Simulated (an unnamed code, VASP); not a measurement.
# TaS2 in two plane-wave programs, part 2 of 2

One calculation is typed for both programs; each brings its own data sets and cutoff. How far apart do they land?  The cell comes out of the VASP series on this material, whose earlier steps may have relaxed, scaled or displaced it; both programs get it as it stands.

VASP 6.6.1 and the unnamed code.

So far: Starting point; the unnamed code: band structure, HSE06.

## (3) VASP: band structure, HSE06

Level of this step: HSE06; plane waves and PAW (Ta_pv, S) (VASP).

The same cell, functional, mesh and smearing now go to VASP, with its own data sets and cutoff.

Lines of VASP's logs that name or quote its potential files are left out.

Contents of INCAR:

```
SYSTEM = TaS2
PREC = Accurate
ENCUT = 400
EDIFF = 1E-06
NELM = 100
ISMEAR = 0
SIGMA = 0.05
LREAL = .FALSE.
ALGO = Normal
LHFCALC = .TRUE.
AEXX = 0.25
GGA = PE
HFSCREEN = 0.2
LASPH = .TRUE.
NBANDS = 29
PRECFOCK = Fast
LORBIT = 11
LWAVE = .FALSE.
LCHARG = .FALSE.
KPAR = 4
```

Contents of POSCAR:

```
TaS2
1.0
    3.2957885858      0.0000000000      0.0000000000
   -1.6478942929      2.8542366408      0.0000000000
    0.0000000000      0.0000000000     12.2546584145
Ta S
2 4
Direct
    0.0000000000      0.0000000000      0.2500000000
    0.0000000000      0.0000000000      0.7500000000
    0.3333333333      0.6666666667      0.1228084195
    0.6666666667      0.3333333333      0.6228084195
    0.3333333333      0.6666666667      0.3771915805
    0.6666666667      0.3333333333      0.8771915805
```

Contents of KPOINTS:

```
Automatic mesh
0
Gamma
5 5 2
0 0 0
```

Contents of KPOINTS_OPT:

```
Line mode
6
Line-mode
Reciprocal
  0.00000000   0.00000000   0.00000000 GAMMA
  0.50000000   0.00000000   0.00000000 M

  0.50000000   0.00000000   0.00000000 M
  0.33333333   0.33333333   0.00000000 K

  0.33333333   0.33333333   0.00000000 K
  0.00000000   0.00000000   0.00000000 GAMMA

  0.00000000   0.00000000   0.00000000 GAMMA
  0.00000000   0.00000000   0.50000000 A

  0.00000000   0.00000000   0.50000000 A
  0.50000000   0.00000000   0.50000000 L

  0.50000000   0.00000000   0.50000000 L
  0.33333333   0.33333333   0.50000000 H

  0.33333333   0.33333333   0.50000000 H
  0.00000000   0.00000000   0.50000000 A

  0.50000000   0.00000000   0.50000000 L
  0.50000000   0.00000000   0.00000000 M

  0.33333333   0.33333333   0.00000000 K
  0.33333333   0.33333333   0.50000000 H
```

Potentials, in the order of the species: Ta_pv and S (PBE family, release 64).

Command:

```
mpirun -np 4 vasp_std
```

Numbers of over 12 decimals in the logs are rounded to 6 here.

Log:

```text
[banner, memory and clock lines left out]
running    4 mpi-ranks, on    1 nodes
 distrk:  each k-point on    1 cores,    4 groups
 distr:  one band on    1 cores,    1 groups

 POSCAR found type information on POSCAR TaS
 POSCAR found :  2 types and       6 ions
 LDA part: xc-table for (Slater+PW92), standard interpolation
 found WAVECAR, reading the header
 POSCAR, INCAR and KPOINTS ok, starting setup
 FFT: planning ... GRIDC
 FFT: planning ... GRID_SOFT
 FFT: planning ... GRID
 reading WAVECAR
 the WAVECAR file was read successfully
 initial charge from wavefunction
 entering main loop
       N       E                     dE             d eps       ncg     rms          rms(c)
DAV:   1    -0.549605174021E+02   -0.54961E+02   -0.13368E+00   636   0.638E+00    0.311E+00
DAV:   2    -0.549235698152E+02    0.36948E-01   -0.15640E-01   620   0.288E+00    0.249E+00
DAV:   3    -0.549265179831E+02   -0.29482E-02   -0.62819E-02   640   0.124E+00    0.172E+00
DAV:   4    -0.549259152544E+02    0.60273E-03   -0.54367E-03   663   0.433E-01    0.907E-01
DAV:   5    -0.549254912629E+02    0.42399E-03   -0.29828E-03   655   0.269E-01    0.494E-01
DAV:   6    -0.549256057784E+02   -0.11452E-03   -0.55685E-04   702   0.112E-01    0.302E-01
DAV:   7    -0.549255692721E+02    0.36506E-04   -0.75788E-05   656   0.549E-02    0.189E-01
DAV:   8    -0.549255714267E+02   -0.21546E-05   -0.32416E-05   666   0.293E-02    0.999E-02
DAV:   9    -0.549255694253E+02    0.20014E-05   -0.53699E-06   651   0.148E-02    0.529E-02
DAV:  10    -0.549255696173E+02   -0.19205E-06   -0.26640E-06   546   0.845E-03
   1 F= -.54925570E+02 E0= -.54923450E+02  d E =-.423958E-02
 Start KPOINTS_OPT (optional k-point list driver)
k-point batch [1-10\54]
       N       E                     dE             ncg
DAV:   1    -0.181621264839E+03   -0.10474E+05      604
DAV:   2    -0.402380983896E+04   -0.38422E+04      686
DAV:   3    -0.437703379432E+04   -0.35322E+03      691
DAV:   4    -0.440017681375E+04   -0.23143E+02      734
DAV:   5    -0.440129612802E+04   -0.11193E+01      711
DAV:   6    -0.440137371821E+04   -0.77590E-01      722
DAV:   7    -0.440138056413E+04   -0.68459E-02      670
DAV:   8    -0.440138135688E+04   -0.79275E-03      680
DAV:   9    -0.440138146509E+04   -0.10820E-03      478
DAV:  10    -0.440138148114E+04   -0.16055E-04      430
DAV:  11    -0.440138148364E+04   -0.24999E-05      422
DAV:  12    -0.440138148404E+04   -0.40255E-06      422
[...]
k-point batch [51-54\54]
       N       E                     dE             ncg
DAV:   1     0.915170134535E+04   -0.67663E+04      248
DAV:   2     0.771616239660E+04   -0.14355E+04      276
DAV:   3     0.759726884601E+04   -0.11889E+03      283
DAV:   4     0.759266574391E+04   -0.46031E+01      304
DAV:   5     0.759254017984E+04   -0.12556E+00      276
DAV:   6     0.759253580013E+04   -0.43797E-02      260
DAV:   7     0.759253559875E+04   -0.20138E-03      276
DAV:   8     0.759253557958E+04   -0.19169E-04      244
DAV:   9     0.759253557770E+04   -0.18754E-05      212
DAV:  10     0.759253557755E+04   -0.15859E-06      156
```

Parts of OUTCAR (step 3):

```text
ion  position               nearest neighbor table
   1  0.000  0.000  0.250-   3 2.46   5 2.46   3 2.46   5 2.46   3 2.46   5 2.46
   2  0.000  0.000  0.750-   4 2.46   6 2.46   4 2.46   6 2.46   4 2.46   6 2.46
   3  0.333  0.667  0.123-   1 2.46   1 2.46   1 2.46
   4  0.667  0.333  0.623-   2 2.46   2 2.46   2 2.46
   5  0.333  0.667  0.377-   1 2.46   1 2.46   1 2.46
   6  0.667  0.333  0.877-   2 2.46   2 2.46   2 2.46

  LATTYP: Found a hexagonal cell.
 ALAT       =     3.2957885858
 C/A-ratio  =     3.7182780677

 Subroutine GETGRP returns: Found 24 space group operations
 (whereof 12 operations were pure point group operations)

The static configuration has the point symmetry D_3d.
 The point group associated with its full space group is D_6h.

 Found     10 irreducible k-points:

   k-points           NKPTS =     10   k-points in BZ     NKDIM =     50   number of bands    NBANDS=     29

   dimension x,y,z NGX =    24 NGY =   24 NGZ =   80
   dimension x,y,z NGXF=    48 NGYF=   48 NGZF=  160

   ENCUT  =  400.0 eV  29.40 Ry    5.42 a.u.   5.37  5.37 19.98*2*pi/ulx,y,z

   NELECT =      46.0000    total number of electrons

 k-points in reciprocal lattice and weights: Automatic mesh
   0.00000000  0.00000000  0.00000000       0.020
   0.20000000  0.00000000  0.00000000       0.120
   0.40000000  0.00000000  0.00000000       0.120
   0.20000000  0.20000000  0.00000000       0.120
   0.40000000  0.20000000  0.00000000       0.120
   0.00000000  0.00000000  0.50000000       0.020
   0.20000000  0.00000000  0.50000000       0.120
   0.40000000  0.00000000  0.50000000       0.120
   0.20000000  0.20000000  0.50000000       0.120
   0.40000000  0.20000000  0.50000000       0.120

  exchange ACFDT corr.  =         0.00000000  see jH, gK, PRB 81, 115126

 average (electrostatic) potential at core
       1 -33.4964       2 -33.4964       3 -82.8350       4 -82.8350       5 -82.8350
       6 -82.8350

 E-fermi :   4.8507

 k-point     1 :       0.0000    0.0000    0.0000
  band No.  band energies     occupation
    ...
     18       2.8173      2.00000
     19       2.8173      2.00000
     20       2.8527      2.00000
     21       2.8527      2.00000
     22       3.7991      2.00000
     23       5.4717      0.00000
     24       6.6408      0.00000
     25       8.3369      0.00000
     26       8.3370      0.00000
     27       8.5187      0.00000
    ...

 k-point     2 :       0.2000    0.0000    0.0000
  band No.  band energies     occupation
    ...
     18       2.0099      2.00000
     19       2.0700      2.00000
     20       2.0955      2.00000
     21       2.4248      2.00000
     22       3.6295      2.00000
     23       4.8855      0.32382
     24       5.2293      0.00000
     25       7.8096      0.00000
     26       8.1952      0.00000
     27       8.4490      0.00000
    ...

 k-point     3 :       0.4000    0.0000    0.0000
  band No.  band energies     occupation
    ...
     20       2.6532      2.00000
     21       2.8626      2.00000
     22       3.0868      2.00000
     23       3.9181      2.00000
     24       4.2207      2.00000
     25       8.6777      0.00000
     26       8.7019      0.00000
     27       8.8233      0.00000
     28       9.2195      0.00000
     29       9.3940      0.00000

  energy-cutoff  :      400.00
  volume of cell :      115.28
      direct lattice vectors                 reciprocal lattice vectors
     3.295788586  0.000000000  0.000000000     0.303417520  0.175178187  0.000000000
    -1.647894293  2.854236641  0.000000000     0.000000000  0.350356374  0.000000000
     0.000000000  0.000000000 12.254658414     0.000000000  0.000000000  0.081601622

 POSITION                                       TOTAL-FORCE (eV/Angst)
 -----------------------------------------------------------------------------------
      0.00000      0.00000      3.06366        -0.000000      0.000000     -0.000000
      0.00000      0.00000      9.19099         0.000000     -0.000000     -0.000000
     -0.00000      1.90282      1.50498         0.000000      0.000000      0.266335
      1.64789      0.95141      7.63230        -0.000000     -0.000000      0.266335
     -0.00000      1.90282      4.62235         0.000000      0.000000     -0.266335
      1.64789      0.95141     10.74968        -0.000000     -0.000000     -0.266335
 -----------------------------------------------------------------------------------
    total drift:                               -0.000011     -0.000006      0.000048

  FREE ENERGIE OF THE ION-ELECTRON SYSTEM (eV)
  ---------------------------------------------------
  free  energy   TOTEN  =       -54.9255696173 eV

  energy  without entropy=      -54.9213300351  energy(sigma->0) =      -54.92344983

 total charge
# of ion       s       p       d       tot
------------------------------------------
    1        0.300   6.238   2.263   8.801
    2        0.300   6.238   2.263   8.801
    3        1.348   2.401   0.000   3.749
    4        1.348   2.401   0.000   3.749
    5        1.348   2.401   0.000   3.749
    6        1.348   2.401   0.000   3.749
--------------------------------------------------
tot          5.992  22.080   4.527  32.600

[... 3 further parts left out ...]
```

The k-mesh is coarse for a metal.

## (4) Side by side

Known differences besides the PAW data sets themselves: exact exchange at q = 0 is treated differently, which shows on coarse meshes; VASP keeps PBE cores, the unnamed code makes them for the functional; the data sets hold 50 valence electrons in the unnamed code (default PAW (the set named soft_2) files) and 46 in VASP; the cutoff is 420 eV in the unnamed code and 400 eV in VASP; VASP takes a coarser grid for exact exchange (PRECFOCK = Fast). Total energies have different zeros and are not compared.

Forces (eV/Å; atoms numbered as in POSCAR):

```csv
atom,"unnamed code x, y, z","VASP x, y, z"
Ta1,"0.000, 0.000, 0.000","0.000, 0.000, 0.000"
Ta2,"0.000, 0.000, 0.000","0.000, 0.000, 0.000"
S3,"0.000, 0.000, 0.212","0.000, 0.000, 0.266"
S4,"0.000, 0.000, 0.212","0.000, 0.000, 0.266"
S5,"0.000, 0.000, -0.212","0.000, 0.000, -0.266"
S6,"0.000, 0.000, -0.212","0.000, 0.000, -0.266"
```

The forces differ by 26 meV/Å r.m.s., which is 20.5 % of the r.m.s. force of 0.13 eV/Å (both taken over all components). Levels from 3 eV below to 2 eV above the Fermi level differ by 11 meV r.m.s. and 30 meV at most; each VASP level is matched to the nearest of the unnamed code, which flatters the figure a little.

## (5) Looking for the cause

The difference is large enough to ask for its cause, so further runs change the set-up of one program at a time, as the table lists.

```csv
run,r.m.s. force difference (meV/Å)
as above,26
"cores kept as stored, as VASP does",4.4
norm-conserving potentials (cutoff 789 eV),65
```

Wall times of the further runs, in the table's order: the unnamed code 59 s and the unnamed code 76 s, on 4 threads of Arm Neoverse V2, shared host.

## (6) What came out

| Quantity | Value |
| --- | --- |
| r.m.s. force difference (band structure, HSE06) | 26 meV/Å |

In words: The r.m.s. force difference is 26 meV/Å (band structure, HSE06), beyond the 12 meV/Å picked in this series as the mark of a large difference. For band structure, HSE06: with cores kept as stored, as VASP does the r.m.s. force difference shrinks in size, from 26 to 4.4 meV/Å. 1 further run on this material is not shown. How closely two codes agree says nothing of how well the functional describes the real material.

[Lines on the potential files, build, host, timing and source positions are cut from VASP's logs without a mark.]

[Logs are printed without paths, hosts, clocks, repeated set-up lines and the standing remarks that a program may print on its own settings, such as how far it seeks lower states.]

[Hosts, paths, dates, database ids (printed as entryN), source tags and the programs' standing remarks are cut or masked in the printed files.]
